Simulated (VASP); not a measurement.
# Hf7O16 (a cell with a defect) in VASP: settings compared

The runs below take Hf7O16 (a cell with a defect) through single point, with PBE, LDA.

Everything below comes from runs of VASP 6.6.1. Logs are shortened: lines on timing, memory, paths and dates and some standing lists are left out, and cuts for length are marked.

**1. The cell of the first run**

The cell holds a defect, 23 atoms: a = 7.192 Å, b = 7.352 Å, c = 7.330 Å, α = 58.66°, β = 60.82°, γ = 60.52°.

**2. Single point, PBE, collinear spin**

INCAR

```
SYSTEM = Hf7O16
PREC = Accurate
ENCUT = 520
EDIFF = 1E-6
ISMEAR = -1
SIGMA = 0.01
LREAL = .False.
LASPH = .True.
NELM = 200
ALGO = Normal
ISIF = 2
LWAVE = .False.
LCHARG = .True.
ISPIN = 2
MAGMOM = 0 0 -0.01 -0.01 -0.01 -0.01 -0.01 0.38 0.55 0.45 0.05 0.03 0.18 0.02 0.03 0.03 0.05 0.22 0.07 0.11 0.71 0.08 0.21
LORBIT = 11
NUPDOWN = 3.0
LMAXMIX = 4
GGA = PE
LELF = .True.
LVHAR = .True.
NELECT = 167.0
NBANDS = 104
GGA_COMPAT = .False.
```

KPOINTS

```
regular mesh
0
Gamma
  1 1 1
  0 0 0
```

POSCAR

```
Hf7O16
1.0
    0.0000000000      5.0697034780      5.1017273329
    5.2943205230      0.0000000000      5.1017273329
    5.2943205230      5.0697034780      0.0000000000
Hf O
7 16
Direct
    0.2442382858      0.0200354208      0.0092352214
    0.2789069744      0.4726099188      0.9950562695
    0.7854783499      0.9747190974      0.4858212105
    0.2158859645      0.0239425368      0.4970887977
    0.7095146983      0.5410759722     -0.0024407027
    0.2346042343      0.4889277690      0.4722836217
    0.7709731393      1.0161560642      0.9461501789
    0.0248795886      0.3265167824      0.0717072078
    0.5297766211      0.8699989448      0.5365696410
    0.3435904474      0.3636370024      0.7490105681
    0.9094975012      0.9779929022      0.1558573674
    0.1537401933      0.3677331996      0.3321188633
    0.5906796124      0.9011141232      0.8352224397
    0.3460058501      0.6608318093      0.1068745369
    0.8623943966      0.1259299105      0.6030084575
    0.1498933127      0.8480136976      0.3912331194
    0.6225381138      0.3577035383      0.9242316353
    0.4240319208      0.0626008035      0.1468690278
    0.9143495208      0.6000099512      0.6751495970
    0.1690030226      0.1555998437      0.7197935835
    0.7222792122      0.6967037280      0.1695027643
    0.1062054508      0.7802578096      0.8322303152
    0.5789002153      0.3039673440      0.3610177851
```

Potentials or basis: VASP PAW PBE potentials, release 64 (Hf_pv, O).

Run with:

```sh
$ cat potpaw_PBE.64/Hf_pv/POTCAR potpaw_PBE.64/O/POTCAR > POTCAR
$ mpirun -np 1 vasp_gam > vasp.out
```

OUTCAR:

```text
SYSTEM = Hf7O16
   PREC = Accurate
   ENCUT = 520
   EDIFF = 1E-6
   ISMEAR = -1
   LREAL = .False.
   LASPH = .True.
   NELM = 200
   ISIF = 2
   ISPIN = 2
   LORBIT = 11
   NUPDOWN = 3.0
   GGA = PE
   NELECT = 167.0

 ion  position               nearest neighbor table
   1  0.244  0.020  0.009-  20 2.04  13 2.13   8 2.16  14 2.16  18 2.19  11 2.22  16 2.28  10 2.44
                             2 3.40   3 3.44   5 3.47   4 3.50   7 3.57   6 3.61   6 3.65   7 3.67
   2  0.279  0.473  0.995-  22 1.99  12 2.01  17 2.06  10 2.10  14 2.25   8 2.26  18 2.44   5 3.38
                             1 3.40   6 3.42   4 3.44   7 3.50   4 3.79   7 3.85   5 3.86
   3  0.785  0.975  0.486-  15 2.08  23 2.09  11 2.12   9 2.13  13 2.15  16 2.17  19 2.27   4 3.33
                             5 3.44   1 3.44   6 3.45   7 3.49   5 3.82   7 3.86
   4  0.216  0.024  0.497-   9 2.06  12 2.07  15 2.11  20 2.12  16 2.12  22 2.19  18 2.20   7 3.29
                             3 3.33   6 3.39   2 3.44   1 3.50   2 3.79   1 3.84
   5  0.710  0.541  0.998-  19 2.03  17 2.10  21 2.15  13 2.15  14 2.16   8 2.17  23 2.32   2 3.38
                             3 3.44   1 3.47   6 3.50   7 3.54   3 3.82   7 3.86   2 3.86   1 3.87
   6  0.235  0.489  0.472-  12 2.06  19 2.06  10 2.12  23 2.13  14 2.19  16 2.20  20 2.28   4 3.39
                             2 3.42   3 3.45   5 3.50   1 3.61   1 3.65
   7  0.771  0.016  0.946-  11 2.05  15 2.05  21 2.14  17 2.14  18 2.15  22 2.22  13 2.43  20 2.91
                             4 3.29   3 3.49   2 3.50   5 3.54   1 3.57   1 3.67   2 3.85   3 3.86
   8  0.025  0.327  0.072-   1 2.16   5 2.17   2 2.26
   9  0.530  0.870  0.537-   4 2.06   3 2.13
  10  0.344  0.364  0.749-   2 2.10   6 2.12   1 2.44
  11  0.909  0.978  0.156-   7 2.05   3 2.12   1 2.22
  12  0.154  0.368  0.332-   2 2.01   6 2.06   4 2.07
  13  0.591  0.901  0.835-   1 2.13   3 2.15   5 2.15   7 2.43
  14  0.346  0.661  0.107-   1 2.16   5 2.16   6 2.19   2 2.25
  15  0.862  0.126  0.603-   7 2.05   3 2.08   4 2.11
  16  0.150  0.848  0.391-   4 2.12   3 2.17   6 2.20   1 2.28
  17  0.623  0.358  0.924-   2 2.06   5 2.10   7 2.14
  18  0.424  0.063  0.147-   7 2.15   1 2.19   4 2.20   2 2.44
  19  0.914  0.600  0.675-   5 2.03   6 2.06   3 2.27
  20  0.169  0.156  0.720-   1 2.04   4 2.12   6 2.28   7 2.91
  21  0.722  0.697  0.170-   7 2.14   5 2.15
  22  0.106  0.780  0.832-   2 1.99   4 2.19   7 2.22
  23  0.579  0.304  0.361-   3 2.09   6 2.13   5 2.32

  LATTYP: Found a face centered orthorhombic cell.
 ALAT       =    10.1394069560
 B/A-ratio  =     1.0063167116
 C/A-ratio  =     1.0443057559

  Lattice vectors:

 A1 = (  -5.2943205230,   0.0000000000,  -5.1017273329)
 A2 = (  -5.2943205230,   5.0697034780,   0.0000000000)
 A3 = (   0.0000000000,   5.0697034780,  -5.1017273329)

Analysis of symmetry for initial positions (statically):
=====================================================================
 Subroutine PRICEL returns:
[... 203 lines left out ...]
 E-fermi :   2.5189     XC(G=0): -11.0951

 val. band max:        2.2823725775   @ k =   0.0000   0.0000   0.0000
 cond. band min:       2.7498797862   @ k =   0.0000   0.0000   0.0000
 fundamental gap:      0.4675072087
 Fermi energy:         2.4723400775

 spin component 1

 k-point     1 :       0.0000    0.0000    0.0000
  band No.  band energies     occupation
      1     -27.2549      1.00000
      2     -27.2148      1.00000
      3     -27.1944      1.00000
      4     -27.1630      1.00000
      5     -27.0991      1.00000
      6     -27.0764      1.00000
[... 87 lines left out ...]
     94       8.1624      0.00000
     95       8.3726      0.00000
 Fermi energy:         2.5189015086

 spin component 2

 k-point     1 :       0.0000    0.0000    0.0000
  band No.  band energies     occupation
      1     -27.2577      1.00000
      2     -27.2186      1.00000
      3     -27.1978      1.00000
      4     -27.1681      1.00000
      5     -27.1040      1.00000
      6     -27.0826      1.00000
[... 87 lines left out ...]
     94       8.1770      0.00000
     95       8.3904      0.00000
 [bands above 95 left out]

------------------------ aborting loop because EDIFF is reached ----------------------------------------

  FORCE on cell =-STRESS in cart. coord.  units (eV):
  Direction    XX          YY          ZZ          XY          YZ          ZX
  --------------------------------------------------------------------------------------
  -------------------------------------------------------------------------------------
  Total        6.2255530      7.7637506     10.8821666      1.7417542      2.0183617      0.3110722
  in kB       36.4207170     45.4194774     63.6628279     10.1896069     11.8078153      1.8198338
  external PRESSURE =      48.5010074 kB  Pullay stress =       0.0000000 kB

 VOLUME and BASIS-vectors are now :
 -----------------------------------------------------------------------------
  energy-cutoff  :      520.00
  volume of cell :      273.87
      direct lattice vectors                 reciprocal lattice vectors
     0.000000000  5.069703478  5.101727333    -0.094440825  0.098625098  0.098006022
     5.294320523  0.000000000  5.101727333     0.094440825 -0.098625098  0.098006022
     5.294320523  5.069703478  0.000000000     0.094440825  0.098625098 -0.098006022

 POSITION                                       TOTAL-FORCE (eV/Angst)
 -----------------------------------------------------------------------------------
      0.15497      1.28504      1.34825         0.039345     -0.256534      0.211218
      7.77030      6.45862      3.83403        -0.109261     -0.067456     -0.093367
      7.73257      6.44511      8.98005        -0.161849      0.060564      0.321934
      2.75851      3.61457      1.22354         0.008511     -0.096705      0.131833
      8.14603      8.65436      6.38017        -0.132604     -0.259348     -0.107537
      5.08896      3.58371      3.69126        -0.244220     -0.065751     -0.236929
[... 15 lines left out ...]
      8.53703      4.75759      4.52249        -0.017736      0.098519      0.002335
      3.52064      4.76511      4.50415        -0.010826      0.070471     -0.006984
 -----------------------------------------------------------------------------------
    total drift:                                0.000446     -0.001100     -0.000022

  FREE ENERGIE OF THE ION-ELECTRON SYSTEM (eV)
  ---------------------------------------------------
  free  energy   TOTEN  =      -215.2508782966 eV

  energy  without entropy=     -215.2508782966  energy(sigma->0) =     -215.25087830

 total charge

# of ion       s       p       d       tot
------------------------------------------
    1        0.306   6.613   1.464   8.383
    2        0.327   6.627   1.592   8.545
    3        0.315   6.629   1.471   8.415
    4        0.325   6.663   1.538   8.526
    5        0.312   6.622   1.475   8.409
    6        0.314   6.616   1.490   8.419
[... 15 lines left out ...]
   22        1.564   3.525   0.000   5.089
   23        1.561   3.480   0.000   5.041
--------------------------------------------------
tot         27.293 102.251  10.515 140.059

 magnetization (x)

# of ion       s       p       d       tot
------------------------------------------
    1       -0.001  -0.002  -0.009  -0.013
    2       -0.002  -0.001  -0.011  -0.014
    3       -0.003  -0.004  -0.018  -0.025
    4       -0.002  -0.003  -0.018  -0.023
    5       -0.002  -0.003  -0.018  -0.023
    6       -0.002  -0.002  -0.017  -0.021
[... 15 lines left out ...]
   22        0.001   0.066   0.000   0.067
   23        0.003   0.169   0.000   0.171
--------------------------------------------------
tot          0.024   2.586  -0.112   2.498
```

OSZICAR:

```text
N       E                     dE             d eps       ncg     rms          rms(c)
DAV:   1     0.168215519738E+04    0.16822E+04   -0.10828E+05   416   0.169E+03
DAV:   2    -0.106735750477E+03   -0.17889E+04   -0.17114E+04   560   0.473E+02
[... 14 lines left out ...]
DAV:  17    -0.215250867736E+03   -0.55863E-04   -0.11266E-03   496   0.139E-01    0.121E-01
DAV:  18    -0.215250876185E+03   -0.84491E-05   -0.17311E-04   528   0.577E-02    0.628E-02
DAV:  19    -0.215250875424E+03    0.76080E-06   -0.82702E-05   560   0.384E-02    0.357E-02
DAV:  20    -0.215250876637E+03   -0.12126E-05   -0.20961E-05   544   0.192E-02    0.203E-02
DAV:  21    -0.215250878236E+03   -0.15995E-05   -0.58717E-06   416   0.899E-03    0.943E-03
DAV:  22    -0.215250878297E+03   -0.60554E-07   -0.17854E-06   296   0.647E-03
   1 F= -.21525088E+03 E0= -.21525088E+03  d E =-.368572E-10  mag=     3.0000
```

Run time: 3.6 min. Hardware: 1 thread of Intel Xeon Platinum 8259CL at 2.50GHz (Skylake/Cascade Lake), shared host; peak memory 0.53 GiB.

Results:

```
Free energy                                           : -215.2509 eV
Largest force                                         : 0.439 eV/Å
Net moment                                            : 3.00 μB per cell
Site moments                                          : Hf -0.01, -0.03, -0.02 (each value once); O +0.32, +0.47, +0.38, +0.05, +0.03, +0.15, +0.01, +0.04, +0.18, +0.06, +0.09, +0.59, +0.07, +0.17 (each value once) μB
Valence electrons inside the program's atomic spheres : Hf 8.38, 8.54, 8.41, 8.53, 8.42, 8.39 (each value once); O 5.00, 4.95, 4.99, 5.09, 5.14, 5.12, 5.11, 5.10, 5.06, 5.08, 4.90, 5.04 (each value once)
```

Forces on the atoms (eV/Å):
```
Hf   0.039 -0.257  0.211
Hf  -0.109 -0.067 -0.093
Hf  -0.162  0.061  0.322
Hf   0.009 -0.097  0.132
Hf  -0.133 -0.259 -0.108
Hf  -0.244 -0.066 -0.237
Hf  -0.007  0.092  0.430
O   -0.031  0.179  0.123
O    0.239 -0.012  0.127
O    0.140 -0.116 -0.010
O    0.082 -0.090 -0.186
O    0.015  0.280  0.207
O   -0.081  0.120 -0.224
O    0.042 -0.066  0.017
O   -0.026  0.068 -0.335
O    0.062 -0.022 -0.123
O    0.071  0.261 -0.099
O    0.044 -0.102 -0.070
O    0.172  0.003  0.117
O   -0.018  0.219 -0.232
O   -0.075 -0.297  0.036
O   -0.018  0.099  0.002
O   -0.011  0.070 -0.007
```

Caveat: the k points lie up to 1.06 Å⁻¹ apart; the cell carries a net charge on a neutralising background, which shifts energy and pressure; the cell is charged against a uniform background, so pressure and absolute levels hang on convention; spin-orbit coupling is left out, which moves the levels of the heavy elements; the total moment is fixed, so each spin has its own Fermi level.

**3. Single point, LDA, collinear spin**

INCAR

```
SYSTEM = Hf7O16
ALGO = Normal
EDIFF = 1E-6
ENCUT = 520
GGA_COMPAT = .False.
ISIF = 2
ISMEAR = -1
ISPIN = 2
LASPH = .True.
LCHARG = .False.
LMAXMIX = 4
LORBIT = 11
LREAL = .False.
LWAVE = .False.
MAGMOM = 0 0 -0.01 -0.01 -0.01 -0.01 -0.01 0.36 0.52 0.45 0.05 0.03 0.14 0.01 0.03 0.03 0.08 0.23 0.09 0.14 0.71 0.08 0.22
NBANDS = 104
NELECT = 167.0
NELM = 200
NUPDOWN = 3.0
PREC = Accurate
SIGMA = 0.01
```

KPOINTS

```
Automatic mesh
0
Gamma
  1 1 1
  0.25 0.25 0.25
```

POSCAR is that of step 2.

Potentials or basis: VASP PAW LDA potentials, release 64 (Hf_pv, O).

Run with:

```sh
$ cat potpaw_LDA.64/Hf_pv/POTCAR potpaw_LDA.64/O/POTCAR > POTCAR
$ mpirun -np 1 vasp_std > vasp.out
```

Wall time 11 min (1 thread of Intel Xeon Platinum 8259CL at 2.50GHz (Skylake/Cascade Lake), shared host); peak memory 0.43 GiB.

The run converged. Its results:

| Quantity | Value |
| --- | --- |
| Free energy | -234.8278 eV |
| Largest force | 0.856 eV/Å |
| Net moment | 3.00 μB per cell |
| Site moments | Hf -0.01, -0.02 (each value once); O +0.30, +0.43, +0.36, +0.05, +0.03, +0.14, +0.01, +0.02, +0.06, +0.19, +0.10, +0.58, +0.07, +0.17 (each value once) μB |
| Valence electrons inside the program's atomic spheres | Hf 8.43, 8.59, 8.46, 8.57, 8.45, 8.47 (each value once); O 4.97, 4.92, 4.95, 5.05, 5.10, 5.08, 5.07, 5.06, 5.02, 5.04, 4.87, 5.00 (each value once) |

Forces on the atoms (eV/Å):
```
Hf   0.183 -0.212  0.090
Hf  -0.203  0.010 -0.237
Hf  -0.114 -0.032 -0.124
Hf   0.077  0.120  0.180
Hf  -0.018 -0.025 -0.057
Hf  -0.125  0.198 -0.410
Hf   0.077  0.175  0.062
O   -0.177  0.004  0.212
O    0.429 -0.252  0.323
O    0.304 -0.163 -0.193
O    0.103 -0.071  0.054
O   -0.232  0.400  0.271
O   -0.141  0.223 -0.090
O   -0.010 -0.021  0.071
O   -0.239  0.417 -0.447
O    0.063 -0.130 -0.033
O    0.182  0.180 -0.279
O   -0.027 -0.255  0.044
O    0.267 -0.094  0.240
O   -0.075  0.273 -0.069
O   -0.312 -0.717  0.347
O    0.110  0.076  0.041
O   -0.122 -0.106  0.005
```

Caveat: the k points lie up to 1.06 Å⁻¹ apart; the cell carries a net charge on a neutralising background, which shifts energy and pressure; the cell is charged against a uniform background, so pressure and absolute levels hang on convention; spin-orbit coupling is left out, which moves the levels of the heavy elements; the total moment is fixed, so each spin has its own Fermi level.
